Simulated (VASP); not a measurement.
# YMg3 in VASP: a series of runs

Aim: see how the results for YMg3 move with the level of theory and the settings. Levels: PBEsol, r2SCAN. Tasks: single point.

Program: VASP 6.6.1. These are calculated values, not measurements. Logs are shortened: lines on timing, memory, paths and dates and some standing lists are left out, and cuts for length are marked.

### 1 The cell of the first run

Symmetry: P4/mmm, No. 123, tetragonal system. The conventional cell has a = 4.922 Å, b = 4.922 Å, c = 4.504 Å, α = 90.00°, β = 90.00°, γ = 90.00°. Y (site symmetry 4/mmm) has 12 Mg at 3.34 to 3.48 Å and 2 Y at 4.50 Å within 4.6 Å. Within 4.6 Å of Mg (site symmetry mmm) lie 4 Y at 3.34 Å and 10 Mg at 3.34 to 4.50 Å. Within 4.6 Å of Mg (site symmetry 4/mmm) lie 10 Mg at 3.34 to 4.50 Å and 4 Y at 3.48 Å.

### 2 Single point, PBEsol (strained)

INCAR

```
SYSTEM = YMg3
  ALGO = Normal
  EDIFF = 1E-6
  ENCUT = 520
  GGA = PS
  ISIF = 2
  ISMEAR = 0
  LASPH = .TRUE.
  LCHARG = .FALSE.
  LREAL = .FALSE.
  LWAVE = .FALSE.
  NBANDS = 16
  NELM = 100
  PREC = Accurate
  SIGMA = 0.1
```

KPOINTS

```
k-points
0
G
  10 10 10
  0 0 0
```

POSCAR

```
YMg3
1.0
    4.9223328094      0.0000000000      0.0000000000
    0.0000000000      4.9223328094      0.0000000000
    0.0000000000      0.0000000000      4.5038566527
Y Mg
1 3
Direct
    0.0000000000      0.0000000000      0.5000000000
    0.0000000000      0.5000000000      0.0000000000
    0.5000000000      0.0000000000      0.0000000000
    0.5000000000      0.5000000000      0.5000000000
```

Potentials or basis: VASP PAW PBE potentials, release 64 (Y_sv, Mg).

On the command line:

```
$ cat potpaw_PBE.64/Y_sv/POTCAR potpaw_PBE.64/Mg/POTCAR > POTCAR
$ mpirun -np 1 vasp_std > vasp.out
```

OUTCAR:

```text
SYSTEM = YMg3
   EDIFF = 1E-6
   ENCUT = 520
   GGA = PS
   ISIF = 2
   ISMEAR = 0
   LASPH = .TRUE.
   LREAL = .FALSE.
   NELM = 100
   PREC = Accurate

 ion  position               nearest neighbor table
   1  0.000  0.000  0.500-   2 3.34   3 3.34   2 3.34   3 3.34   2 3.34   2 3.34   3 3.34   3 3.34
                             4 3.48   4 3.48   4 3.48   4 3.48
   2  0.000  0.500  0.000-   1 3.34   4 3.34   1 3.34   4 3.34   1 3.34   1 3.34   4 3.34   4 3.34
                             3 3.48   3 3.48   3 3.48   3 3.48
   3  0.500  0.000  0.000-   1 3.34   4 3.34   1 3.34   4 3.34   4 3.34   4 3.34   1 3.34   1 3.34
                             2 3.48   2 3.48   2 3.48   2 3.48
   4  0.500  0.500  0.500-   2 3.34   3 3.34   2 3.34   3 3.34   3 3.34   3 3.34   2 3.34   2 3.34
                             1 3.48   1 3.48   1 3.48   1 3.48

  LATTYP: Found a simple tetragonal cell.
 ALAT       =     4.9223328094
 C/A-ratio  =     0.9149841807

  Lattice vectors:

 A1 = (   4.9223328094,   0.0000000000,   0.0000000000)
 A2 = (   0.0000000000,   4.9223328094,   0.0000000000)
 A3 = (   0.0000000000,   0.0000000000,   4.5038566527)

Analysis of symmetry for initial positions (statically):
=====================================================================
 Subroutine PRICEL returns:
 Original cell was already a primitive cell.

 Routine SETGRP: Setting up the symmetry group for a
 simple tetragonal supercell.

 Subroutine GETGRP returns: Found 16 space group operations
 (whereof 16 operations were pure point group operations)
 out of a pool of 16 trial point group operations.

The static configuration has the point symmetry D_4h.

Analysis of symmetry for dynamics (positions and initial velocities):
=====================================================================
 Subroutine PRICEL returns:
 Original cell was already a primitive cell.

 Routine SETGRP: Setting up the symmetry group for a
 simple tetragonal supercell.

 Subroutine GETGRP returns: Found 16 space group operations
 (whereof 16 operations were pure point group operations)
 out of a pool of 16 trial point group operations.

The dynamic configuration has the point symmetry D_4h.

 Subroutine INISYM returns: Found 16 space group operations
 (whereof 16 operations are pure point group operations),
 and found     1 'primitive' translations

----------------------------------------------------------------------------------------

[... 93 lines left out ...]
   LASPH  =      T    aspherical Exc in radial PAW
   ENCUT  =  520.0 eV  38.22 Ry    6.18 a.u.   9.15  9.15  8.37*2*pi/ulx,y,z
   NELM   =    100;   NELMIN=  2; NELMDL= -5     # of ELM steps
   EDIFF  = 0.1E-05   stopping-criterion for ELM
   LREAL  =      F    real-space projection
   EDIFFG = 0.1E-04   stopping-criterion for IOM
   NSW    =      0    number of steps for IOM
   IBRION =     -1    ionic relax: 0-MD 1-quasi-New 2-CG
   NFREE  =      0    steps in history (QN), initial steepest desc. (CG)
   ISIF   =      2    stress and relaxation
   ISYM   =      2    0-nonsym 1-usesym 2-fastsym
   POTIM  = 0.5000    time-step for ionic-motion
   TEBEG  =    0.0;   TEEND  =   0.0 temperature during run
   PSTRESS=    0.0 pullay stress
   NELECT =      17.0000    total number of electrons
   NUPDOWN=      -1.0000    fix difference up-down
   EMIN   =  10.00;   EMAX   =-10.00  energy-range for DOS
   EFERMI =   0.00;   METHOD = LEGACY
   ISMEAR =     0;   SIGMA  =   0.10  broadening in eV -4-tet -1-fermi 0-gaus
   EFERMI_NEDOS =   21; number of points for ismear=-14 and -15
   IALGO  =     38    algorithm
   IMIX   =      4    mixing-type and parameters
     AMIX     =   0.40;   BMIX     =  1.00
     AMIX_MAG =   1.60;   BMIX_MAG =  1.00
  volume/ion in A,a.u.               =      27.28       184.10
  Fermi-wavevector in a.u.,A,eV,Ry     =   0.880878  1.664618 10.557381  0.775946
  Thomas-Fermi vector in A             =   2.001298
   LORBIT       =      0    0 simple, 1 ext, 2 COOP (PROOUT), +10 PAW based schemes
   GGA     = PS    functional components
   LHFCALC =     F    Hartree Fock is set to
   AEXX    =    0.0000 exact exchange contribution
   IVDW    =     0    specifies the selected vdW correction
   LEPSILON=     F    determine dielectric tensor
   LRPA    =     F    only Hartree local field effects (RPA)
 non-spin polarized calculation
 Gauss-broadening in eV      SIGMA  =   0.10
  energy-cutoff  :      520.00
  volume of cell :      109.13
 maximum number of plane-waves:      2959
 NGX is ok and might be reduce to    40
   NGX = 19   NGY = 19   NGZ = 17

 number of electron      17.0000000 magnetization

 Free energy of the ion-electron system (eV)
  ---------------------------------------------------
  ext. energy  EPLUGINS =         0.00000000
  ---------------------------------------------------
  free energy    TOTEN  =       -12.15617118 eV

  energy without entropy =      -12.13845481  energy(sigma->0) =      -12.14731300

 E-fermi :   2.1138     XC(G=0):  -8.6160

 val. band max:        2.1133294695   @ k =   0.3000   0.1000   0.0000
 cond. band min:       2.1311437997   @ k =   0.2000   0.0000   0.5000
 fundamental gap:      0.0178143302
 Fermi energy:         2.1137805509

 k-point     1 :       0.0000    0.0000    0.0000
  band No.  band energies     occupation
      1     -40.7561      2.00000
      2     -20.7616      2.00000
      3     -20.7616      2.00000
      4     -20.7182      2.00000
      5      -3.6871      2.00000
      6       1.0715      2.00000
[... 433 lines left out ...]
      3     -20.7611      2.00000
      4     -20.7210      2.00000
      5      -3.3356      2.00000
      6       0.1892      2.00000
[... 8 lines left out ...]
     15       6.4369      0.00000
     16       7.5213      0.00000

 [... further k-points ...]
[... 5 lines left out ...]
  --------------------------------------------------------------------------------------
  -------------------------------------------------------------------------------------
  Total       -2.4463773     -2.4463773     -2.0986258      0.0000000     -0.0000000      0.0000000
  in kB      -35.9176176    -35.9176176    -30.8119421      0.0000000     -0.0000000      0.0000000
  external PRESSURE =     -34.2157258 kB  Pullay stress =       0.0000000 kB

 VOLUME and BASIS-vectors are now :
 -----------------------------------------------------------------------------
  energy-cutoff  :      520.00
  volume of cell :      109.13
      direct lattice vectors                 reciprocal lattice vectors
     4.922332809  0.000000000  0.000000000     0.203155707  0.000000000  0.000000000
     0.000000000  4.922332809  0.000000000     0.000000000  0.203155707  0.000000000
     0.000000000  0.000000000  4.503856653     0.000000000  0.000000000  0.222031933

 POSITION                                       TOTAL-FORCE (eV/Angst)
 -----------------------------------------------------------------------------------
      0.00000      0.00000      2.25193         0.000000      0.000000      0.000000
      0.00000      2.46117      0.00000         0.000000      0.000000      0.000000
      2.46117      0.00000      0.00000         0.000000      0.000000      0.000000
      2.46117      2.46117      2.25193         0.000000      0.000000      0.000000
 -----------------------------------------------------------------------------------
    total drift:                               -0.000000     -0.000000      0.000000

  FREE ENERGIE OF THE ION-ELECTRON SYSTEM (eV)
  ---------------------------------------------------
  free  energy   TOTEN  =       -12.1561711827 eV

  energy  without entropy=      -12.1384548149  energy(sigma->0) =      -12.14731300
```

OSZICAR:

```text
N       E                     dE             d eps       ncg     rms          rms(c)
DAV:   1     0.417451950635E+02    0.41745E+02   -0.67757E+03  4048   0.846E+02
DAV:   2    -0.942445122415E+01   -0.51170E+02   -0.49245E+02  5664   0.172E+02
DAV:   3    -0.124258866238E+02   -0.30014E+01   -0.29528E+01  6464   0.277E+01
DAV:   4    -0.125411049117E+02   -0.11522E+00   -0.11512E+00  5168   0.475E+00
DAV:   5    -0.125431343539E+02   -0.20294E-02   -0.20293E-02  5928   0.586E-01    0.227E+01
DAV:   6    -0.122347928152E+02    0.30834E+00   -0.46267E-01  4504   0.330E+00    0.154E+01
DAV:   7    -0.121750664882E+02    0.59726E-01   -0.54692E-01  5752   0.345E+00    0.131E+00
DAV:   8    -0.121566214985E+02    0.18445E-01   -0.11676E-01  4432   0.191E+00    0.323E-01
DAV:   9    -0.121563790282E+02    0.24247E-03   -0.94352E-03  4752   0.559E-01    0.133E-01
DAV:  10    -0.121561796598E+02    0.19937E-03   -0.92396E-04  5200   0.165E-01    0.584E-02
DAV:  11    -0.121561727337E+02    0.69261E-05   -0.95176E-05  4952   0.615E-02    0.234E-02
DAV:  12    -0.121561711536E+02    0.15801E-05   -0.15655E-05  5288   0.237E-02    0.905E-03
DAV:  13    -0.121561711827E+02   -0.29081E-07   -0.35732E-06  4672   0.108E-02
   1 F= -.12156171E+02 E0= -.12147313E+02  d E =-.177164E-01
```

stdout:

```text
POSCAR found type information on POSCAR Y Mg
 POSCAR found :  2 types and       4 ions
 scaLAPACK will be used
 -----------------------------------------------------------------------------
|                                                                             |
|                                                                             |
|     You enforced a specific xc type in the INCAR file but a different       |
|     I HOPE YOU KNOW WHAT YOU ARE DOING!                                     |
|                                                                             |
 -----------------------------------------------------------------------------

 LDA part: xc-table for (Slater+PW92), standard interpolation
 POSCAR, INCAR and KPOINTS ok, starting setup
 FFT: planning ... GRIDC
 FFT: planning ... GRID_SOFT
 FFT: planning ... GRID
 WAVECAR not read
 entering main loop
```

It took 93 s on 1 thread of Intel Xeon 6975P-C (Granite Rapids), shared host; peak memory 0.42 GiB.

Results:

```yaml
Free_energy: -12.1562 eV
Pressure: -3.4 GPa
Band_gap_on_the_k_mesh: zero (an odd number of electrons rules out a gap without spin polarisation)
```

Caveat: the cell differs from its parent crystal (strained); the cell stands under tension; the PAW data sets were made with another functional, which shifts forces and pressure a little.

### 3 Single point, PBEsol (strained)

INCAR

```
PREC = Accurate
ENCUT = 520
EDIFF = 1E-6
ISMEAR = 0
SIGMA = 0.1
LREAL = False
LASPH = True
NELM = 100
ALGO = Normal
ISIF = 2
LWAVE = False
LCHARG = False
GGA = PS
NBANDS = 16
```

KPOINTS

```
regular mesh
0
Gamma
  10 10 10
```

POSCAR

```
YMg3
1.0
    4.8027073679      0.0000000000      0.0000000000
    0.0000000000      4.8027073679      0.0000000000
    0.0000000000      0.0000000000      3.8941712698
Y Mg
1 3
Direct
    0.0000000000      0.0000000000      0.5000000000
    0.0000000000      0.5000000000      0.0000000000
    0.5000000000      0.0000000000      0.0000000000
    0.5000000000      0.5000000000      0.5000000000
```

Potentials or basis: VASP PAW PBE potentials, release 64 (Y_sv, Mg).

On the command line:

```
$ cat potpaw_PBE.64/Y_sv/POTCAR potpaw_PBE.64/Mg/POTCAR > POTCAR
$ mpirun -np 1 vasp_std > vasp.out
```

OUTCAR:

```text
PREC = Accurate
   ENCUT = 520
   EDIFF = 1E-6
   ISMEAR = 0
   LREAL = False
   LASPH = True
   NELM = 100
   ISIF = 2
   GGA = PS

 ion  position               nearest neighbor table
   1  0.000  0.000  0.500-   2 3.09   3 3.09   2 3.09   3 3.09   2 3.09   2 3.09   3 3.09   3 3.09
                             4 3.40   4 3.40   4 3.40   4 3.40
   2  0.000  0.500  0.000-   1 3.09   4 3.09   1 3.09   4 3.09   1 3.09   1 3.09   4 3.09   4 3.09
                             3 3.40   3 3.40   3 3.40   3 3.40
   3  0.500  0.000  0.000-   1 3.09   4 3.09   1 3.09   4 3.09   4 3.09   4 3.09   1 3.09   1 3.09
                             2 3.40   2 3.40   2 3.40   2 3.40
   4  0.500  0.500  0.500-   2 3.09   3 3.09   2 3.09   3 3.09   3 3.09   3 3.09   2 3.09   2 3.09
                             1 3.40   1 3.40   1 3.40   1 3.40

  LATTYP: Found a simple tetragonal cell.
 ALAT       =     4.8027073679
 C/A-ratio  =     0.8108283457

  Lattice vectors:

 A1 = (   4.8027073679,   0.0000000000,   0.0000000000)
 A2 = (   0.0000000000,   4.8027073679,   0.0000000000)
 A3 = (   0.0000000000,   0.0000000000,   3.8941712698)

Analysis of symmetry for initial positions (statically):
=====================================================================
 Subroutine PRICEL returns:
[... 175 lines left out ...]

 E-fermi :   3.0054     XC(G=0):  -9.2819

 val. band max:        2.9941823989   @ k =   0.3000   0.1000   0.3000
 cond. band min:       3.0107783691   @ k =   0.4000   0.3000   0.4000
 fundamental gap:      0.0165959702
 Fermi energy:         3.0054311241

 k-point     1 :       0.0000    0.0000    0.0000
  band No.  band energies     occupation
      1     -39.1771      2.00000
      2     -19.2857      2.00000
      3     -19.2857      2.00000
      4     -19.1177      2.00000
      5      -3.3821      2.00000
      6       1.4764      2.00000
[... 433 lines left out ...]
      3     -19.2838      2.00000
      4     -19.1325      2.00000
      5      -2.9791      2.00000
      6       0.7003      2.00000
[... 8 lines left out ...]
     15       8.4248      0.00000
     16       9.0571      0.00000

 [... further k-points ...]
[... 5 lines left out ...]
  --------------------------------------------------------------------------------------
  -------------------------------------------------------------------------------------
  Total        2.5471275      2.5471275      2.8808724      0.0000000     -0.0000000      0.0000000
  in kB       45.4332666     45.4332666     51.3862943      0.0000000     -0.0000000      0.0000000
  external PRESSURE =      47.4176092 kB  Pullay stress =       0.0000000 kB

 VOLUME and BASIS-vectors are now :
 -----------------------------------------------------------------------------
  energy-cutoff  :      520.00
  volume of cell :       89.82
      direct lattice vectors                 reciprocal lattice vectors
     4.802707368  0.000000000  0.000000000     0.208215892  0.000000000  0.000000000
     0.000000000  4.802707368  0.000000000     0.000000000  0.208215892  0.000000000
     0.000000000  0.000000000  3.894171270     0.000000000  0.000000000  0.256794047

 POSITION                                       TOTAL-FORCE (eV/Angst)
 -----------------------------------------------------------------------------------
      0.00000      0.00000      1.94709         0.000000      0.000000      0.000000
      0.00000      2.40135      0.00000         0.000000      0.000000      0.000000
      2.40135      0.00000      0.00000         0.000000      0.000000      0.000000
      2.40135      2.40135      1.94709         0.000000      0.000000      0.000000
 -----------------------------------------------------------------------------------
    total drift:                                0.000000     -0.000000      0.000000

  FREE ENERGIE OF THE ION-ELECTRON SYSTEM (eV)
  ---------------------------------------------------
  free  energy   TOTEN  =       -12.1099971643 eV

  energy  without entropy=      -12.0955117517  energy(sigma->0) =      -12.10275446
```

Run time: 50 s. Hardware: 1 thread of Intel Xeon 6975P-C (Granite Rapids), shared host; peak memory 0.35 GiB.

Results:

| Quantity | Value |
| --- | --- |
| Free energy | -12.1100 eV |
| Pressure | 4.7 GPa |
| Band gap on the k mesh | zero (an odd number of electrons rules out a gap without spin polarisation) |

Levels at points of the mesh, in eV from the Fermi level:
```csv
k point,band 6,band 7,band 8,band 9,band 10,band 11
"(0.00, 0.00, 0.00)",-1.53,-0.64,-0.06,-0.06,1.47,2.35
"(0.50, 0.00, 0.00)",-4.54,-0.58,-0.40,1.47,1.95,2.07
"(0.50, 0.50, 0.00)",-2.89,-2.89,-2.49,1.84,1.84,1.97
"(0.00, 0.00, 0.50)",-3.76,-0.45,-0.42,-0.42,2.17,2.53
"(0.50, 0.00, 0.50)",-2.16,-2.15,-1.80,0.09,0.70,2.17
"(0.50, 0.50, 0.50)",-2.08,-1.77,-1.38,-0.54,-0.54,0.10
```

Caveat: the cell differs from its parent crystal (strained); the cell stands under pressure; the PAW data sets were made with another functional, which shifts forces and pressure a little.

### 4 Single point, PBEsol (strained and its atoms moved)

INCAR

```
SYSTEM = YMg3
ALGO = Normal ; EDIFF = 1E-6
ENCUT = 520 ; GGA = PS
ISIF = 2 ; ISMEAR = 0
LASPH = .TRUE. ; LCHARG = .TRUE.
LELF = .TRUE. ; LREAL = .FALSE.
LVHAR = .TRUE. ; LWAVE = .FALSE.
NBANDS = 16 ; NELM = 100
PREC = Accurate ; SIGMA = 0.1
```

KPOINTS

```
k-points
0
G
  8 8 10
  0 0 0
```

POSCAR

```
YMg3
1.0
    4.8756652046     -0.0151486466     -0.0488666019
   -0.0151486466      4.8756652046     -0.0488666019
   -0.0421986007     -0.0421986007      4.1871983531
Y Mg
1 3
Direct
    0.0011430086      0.0011430086      0.4888601672
   -0.0020487852      0.4994938089      0.0053415783
    0.4994938089     -0.0020487852      0.0053415783
    0.5014119676      0.5014119676      0.5004566763
```

On the command line:

```
$ cat potpaw_PBE.64/Y_sv/POTCAR potpaw_PBE.64/Mg/POTCAR > POTCAR
$ mpirun -np 1 vasp_std > vasp.out
```

Wall time 78 s (1 thread of Intel Xeon 6975P-C (Granite Rapids), shared host); peak memory 0.46 GiB.

The run converged. Its results:

* Free energy: -12.2256 eV
* Pressure: -0.2 GPa
* Largest force: 0.384 eV/Å
* Band gap on the k mesh: zero (an odd number of electrons rules out a gap without spin polarisation)

Forces on the atoms (eV/Å):
```
Y   -0.015 -0.015  0.384
Mg   0.033  0.006 -0.193
Mg   0.006  0.033 -0.193
Mg  -0.023 -0.023  0.002
```

Stress tensor (GPa, compression positive):
```
-0.40  0.12  0.89
 0.12 -0.40  0.89
 0.89  0.89  0.34
```

Levels at points of the mesh, in eV from the Fermi level:
| k point | band 4 | band 5 | band 6 | band 7 | band 8 | band 9 | band 10 | band 11 | band 12 | band 13 |
| --- | --- | --- | --- | --- | --- | --- | --- | --- | --- | --- |
| (0.00, 0.00, 0.00) | -22.49 | -6.06 | -1.27 | -0.58 | 0.07 | 0.09 | 1.55 | 2.04 | 2.18 | 2.19 |
| (0.50, 0.00, 0.00) | -22.49 | -4.46 | -4.30 | -0.34 | -0.26 | 0.96 | 2.01 | 2.09 | 2.12 | 2.37 |
| (0.50, 0.50, 0.00) | -22.48 | -3.57 | -2.74 | -2.70 | -2.35 | 1.37 | 1.37 | 1.99 | 2.44 | 3.13 |
| (0.00, 0.00, 0.50) | -22.55 | -3.88 | -3.79 | -0.36 | -0.25 | -0.24 | 2.03 | 2.33 | 2.36 | 2.76 |
| (0.50, 0.00, 0.50) | -22.55 | -3.15 | -2.26 | -2.11 | -1.97 | 0.26 | 0.67 | 2.17 | 2.24 | 2.80 |
| (0.50, 0.50, 0.50) | -22.55 | -2.03 | -2.02 | -1.77 | -1.28 | -0.60 | -0.58 | -0.17 | 1.21 | 2.65 |

Caveat: the cell differs from its parent crystal (strained and its atoms moved); the PAW data sets were made with another functional, which shifts forces and pressure a little.

[end of part 1 of 2]
